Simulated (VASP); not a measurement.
# Rb3Na (Pm-3m) in VASP: notebook, part 2 of 2

VASP 6.6.1. The steps go on from the part before.

### Step 3. Relaxation of cell and atoms, PBEsol

This run uses another cell than the first one, of 75.66 Å³/atom.

Contents of INCAR:

```
PREC = Accurate ; ENCUT = 600
EDIFF = 1E-6 ; ISMEAR = 0
SIGMA = 0.1 ; LREAL = F
LASPH = T ; NELM = 60
ALGO = Fast ; ISIF = 3
LWAVE = F ; LCHARG = F
GGA = PS ; IBRION = 2
NSW = 70 ; EDIFFG = -0.005
```

Contents of KPOINTS:

```
Automatic mesh
0
Gamma
  6 6 6
```

Contents of POSCAR:

```
Rb3Na
1.0
    6.7140544085      0.0000000000      0.0000000000
    0.0000000000      6.7140544085      0.0000000000
    0.0000000000      0.0000000000      6.7140544085
Rb Na
3 1
Direct
    0.0000000000      0.5000000000      0.5000000000
    0.5000000000      0.0000000000      0.5000000000
    0.5000000000      0.5000000000      0.0000000000
    0.0000000000      0.0000000000      0.0000000000
```

Potentials or basis: VASP PAW PBE potentials, release 64 (Rb_sv, Na_pv).

Launch:

```console
$ cat potpaw_PBE.64/Rb_sv/POTCAR potpaw_PBE.64/Na_pv/POTCAR > POTCAR
$ mpirun -np 1 vasp_std > vasp.out
```

OUTCAR:

```text
PREC = Accurate
   ENCUT = 600
   EDIFF = 1E-6
   ISMEAR = 0
   LREAL = F
   LASPH = T
   NELM = 60
   ISIF = 3
   GGA = PS
   IBRION = 2
   NSW = 70
   EDIFFG = -0.005

 ion  position               nearest neighbor table
   1  0.000  0.500  0.500-   2 4.75   3 4.75   3 4.75   2 4.75   2 4.75   3 4.75   3 4.75   2 4.75

   2  0.500  0.000  0.500-   1 4.75   3 4.75   3 4.75   1 4.75   3 4.75   3 4.75   1 4.75   1 4.75

   3  0.500  0.500  0.000-   1 4.75   2 4.75   1 4.75   2 4.75   2 4.75   2 4.75   1 4.75   1 4.75

   4  0.000  0.000  0.000-

  LATTYP: Found a simple cubic cell.
 ALAT       =     6.7140544085

  Lattice vectors:

 A1 = (   6.7140544085,   0.0000000000,   0.0000000000)
 A2 = (   0.0000000000,   6.7140544085,   0.0000000000)
 A3 = (   0.0000000000,   0.0000000000,   6.7140544085)

Analysis of symmetry for initial positions (statically):
=====================================================================
 Subroutine PRICEL returns:
 Original cell was already a primitive cell.

 Routine SETGRP: Setting up the symmetry group for a
 simple cubic supercell.

 Subroutine GETGRP returns: Found 48 space group operations
 (whereof 48 operations were pure point group operations)
 out of a pool of 48 trial point group operations.

The static configuration has the point symmetry O_h .

Analysis of symmetry for dynamics (positions and initial velocities):
=====================================================================
 Subroutine PRICEL returns:
 Original cell was already a primitive cell.

 Routine SETGRP: Setting up the symmetry group for a
 simple cubic supercell.

 Subroutine GETGRP returns: Found 48 space group operations
 (whereof 48 operations were pure point group operations)
 out of a pool of 48 trial point group operations.

The dynamic configuration has the point symmetry O_h .

 Subroutine INISYM returns: Found 48 space group operations
 (whereof 48 operations are pure point group operations),
 and found     1 'primitive' translations

[... 94 lines left out ...]
   LREAL  =      F    real-space projection
   EDIFFG = -.5E-02   stopping-criterion for IOM
   NSW    =     70    number of steps for IOM
   IBRION =      2    ionic relax: 0-MD 1-quasi-New 2-CG
   NFREE  =      1    steps in history (QN), initial steepest desc. (CG)
   ISIF   =      3    stress and relaxation
   ISYM   =      2    0-nonsym 1-usesym 2-fastsym
   POTIM  = 0.5000    time-step for ionic-motion
   TEBEG  =    0.0;   TEEND  =   0.0 temperature during run
   PSTRESS=    0.0 pullay stress
   NELECT =      34.0000    total number of electrons
   NUPDOWN=      -1.0000    fix difference up-down
   EMIN   =  10.00;   EMAX   =-10.00  energy-range for DOS
   EFERMI =   0.00;   METHOD = LEGACY
   ISMEAR =     0;   SIGMA  =   0.10  broadening in eV -4-tet -1-fermi 0-gaus
   EFERMI_NEDOS =   21; number of points for ismear=-14 and -15
   IALGO  =     68    algorithm
   IMIX   =      4    mixing-type and parameters
     AMIX     =   0.40;   BMIX     =  1.00
     AMIX_MAG =   1.60;   BMIX_MAG =  1.00
  volume/ion in A,a.u.               =      75.66       510.61
  Fermi-wavevector in a.u.,A,eV,Ry     =   0.789920  1.492732  8.489670  0.623973
  Thomas-Fermi vector in A             =   1.895158
   LORBIT       =      0    0 simple, 1 ext, 2 COOP (PROOUT), +10 PAW based schemes
   GGA     = PS    functional components
   LHFCALC =     F    Hartree Fock is set to
   AEXX    =    0.0000 exact exchange contribution
   IVDW    =     0    specifies the selected vdW correction
   LEPSILON=     F    determine dielectric tensor
   LRPA    =     F    only Hartree local field effects (RPA)
 conjugate gradient relaxation of ions
 non-spin polarized calculation
 RMM-DIIS sequential band-by-band and
 Gauss-broadening in eV      SIGMA  =   0.10
  energy-cutoff  :      600.00
  volume of cell :      302.66
 maximum number of plane-waves:     10135
 NGX is ok and might be reduce to    54
   NGX = 27   NGY = 27   NGZ = 27

--------------------------------------- Ionic step        1  -------------------------------------------

 number of electron      33.9999992 magnetization

 Free energy of the ion-electron system (eV)
  ---------------------------------------------------
  ext. energy  EPLUGINS =         0.00000000
  ---------------------------------------------------
  free energy    TOTEN  =        -4.36383491 eV

  energy without entropy =       -4.34957603  energy(sigma->0) =       -4.35670547

 E-fermi :  -0.0099     XC(G=0):  -5.7259

 val. band max:       -0.0399808058   @ k =   0.3333   0.3333   0.3333
 cond. band min:       0.0088706778   @ k =   0.3333   0.3333   0.1667
 fundamental gap:      0.0488514835
 Fermi energy:        -0.0099476460

 k-point     1 :       0.0000    0.0000    0.0000
  band No.  band energies     occupation
      1     -28.7864      2.00000
      2     -28.7773      2.00000
      3     -28.7773      2.00000
      4     -25.1066      2.00000
      5     -25.1066      2.00000
      6     -25.1066      2.00000
[... 582 lines left out ...]
--------------------------------------- Ionic step        4  -------------------------------------------

 number of electron      34.0000014 magnetization

 Free energy of the ion-electron system (eV)
  ---------------------------------------------------
  ext. energy  EPLUGINS =         0.00000000
  ---------------------------------------------------
  free energy    TOTEN  =        -4.37142687 eV

  energy without entropy =       -4.35700057  energy(sigma->0) =       -4.36421372

 E-fermi :   0.1089     XC(G=0):  -5.8548

 val. band max:        0.0912538728   @ k =   0.5000   0.5000   0.1667
 cond. band min:       0.1274187828   @ k =   0.3333   0.3333   0.1667
 fundamental gap:      0.0361649100
 Fermi energy:         0.1088654482

 k-point     1 :       0.0000    0.0000    0.0000
  band No.  band energies     occupation
      1     -28.6468      2.00000
      2     -28.6352      2.00000
      3     -28.6352      2.00000
      4     -24.9386      2.00000
      5     -24.9386      2.00000
      6     -24.9386      2.00000
[... 500 lines left out ...]
  FREE ENERGIE OF THE ION-ELECTRON SYSTEM (eV)
  ---------------------------------------------------
  free  energy   TOTEN  =        -4.3714268732 eV

  energy  without entropy=       -4.3570005678  energy(sigma->0) =       -4.36421372

 reached required accuracy - stopping structural energy minimisation
```

OSZICAR:

```text
N       E                     dE             d eps       ncg     rms          rms(c)
DAV:   1     0.273042350309E+03    0.27304E+03   -0.14853E+04   936   0.141E+03
DAV:   2     0.284091155437E+02   -0.24463E+03   -0.23907E+03  1052   0.291E+02
DAV:   3    -0.313473399830E+01   -0.31544E+02   -0.31046E+02  1315   0.983E+01
[... 49 lines left out ...]
RMM:   5    -0.437141209073E+01   -0.28906E-04   -0.26532E-04  1147   0.790E-02    0.111E-02
RMM:   6    -0.437142015438E+01   -0.80637E-05   -0.60922E-05  1160   0.468E-02    0.716E-03
RMM:   7    -0.437142565857E+01   -0.55042E-05   -0.32401E-05  1067   0.273E-02    0.452E-03
RMM:   8    -0.437142645395E+01   -0.79538E-06   -0.10736E-05   793   0.165E-02    0.196E-03
RMM:   9    -0.437142687325E+01   -0.41930E-06   -0.48818E-06   717   0.125E-02
   4 F= -.43714269E+01 E0= -.43642137E+01  d E =-.759196E-02
```

CONTCAR:

```text
Rb3Na
   1.00000000000000
     6.6028549823194638   -0.0000000000000000    0.0000000000000000
     0.0000000000000000    6.6028549823194638    0.0000000000000000
     0.0000000000000000    0.0000000000000000    6.6028549823194638
  Rb              Na
     3     1
Direct
     0.0000000000000000    0.5000000000000000    0.5000000000000000
     0.5000000000000000    0.0000000000000000    0.5000000000000000
     0.5000000000000000    0.5000000000000000    0.0000000000000000
     0.0000000000000000    0.0000000000000000    0.0000000000000000

  0.00000000E+00  0.00000000E+00  0.00000000E+00
  0.00000000E+00  0.00000000E+00  0.00000000E+00
  0.00000000E+00  0.00000000E+00  0.00000000E+00
  0.00000000E+00  0.00000000E+00  0.00000000E+00
```

It took 9.3 min on 1 thread of AMD EPYC 9R14 (Zen 4), shared host; peak memory 0.46 GiB.

Results:

- Free energy: -4.3714 eV
- Relaxed volume: 71.97 Å³/atom
- Relaxed cell: a = 6.603 Å, b = 6.603 Å, c = 6.603 Å, α = 90.00°, β = 90.00°, γ = 90.00°
- Space group after relaxing (to 0.1 Å): Pm-3m (No. 221)
- Energy gained by relaxing: 1.9 meV/atom
- Ionic steps: 4
- Pressure after relaxing: 0.0 GPa
- Band gap on the k mesh: zero (bands 17 and 18 overlap by 0.71 eV)

Step by step:
```tsv
step	energy change (eV)	largest force (eV/Å)	pressure (GPa)	volume (Å³)
1	0.0000	0.0000	-0.16	302.66
2	-0.0029	0.0000	-0.13	299.39
3	-0.0075	0.0000	-0.02	289.72
4	-0.0076	0.0000	0.00	287.87
```

Final structure:
```
Rb Na
1.0
     6.60285    0.00000    0.00000
     0.00000    6.60285    0.00000
     0.00000    0.00000    6.60285
Rb Na
3 1
Direct
  0.00000 0.50000 0.50000
  0.50000 0.00000 0.50000
  0.50000 0.50000 0.00000
  0.00000 0.00000 0.00000
```

Levels at points of the mesh, in eV from the Fermi level:
```
           k point  band 14  band 15  band 16  band 17  band 18  band 19  band 20  band 21
(0.00, 0.00, 0.00)   -12.79   -12.79    -2.24     0.29     1.08     1.08     1.58     1.58
(0.50, 0.00, 0.00)   -12.80   -12.80    -1.26    -1.18     1.06     1.49     1.49     1.80
(0.50, 0.50, 0.00)   -12.81   -12.78    -0.56    -0.29    -0.29    -0.10     1.63     2.12
(0.50, 0.50, 0.50)   -12.78   -12.78    -0.36     0.42     0.42     0.42     0.72     0.72
```

Caveat: the PAW data sets were made with another functional, which shifts forces and pressure a little.
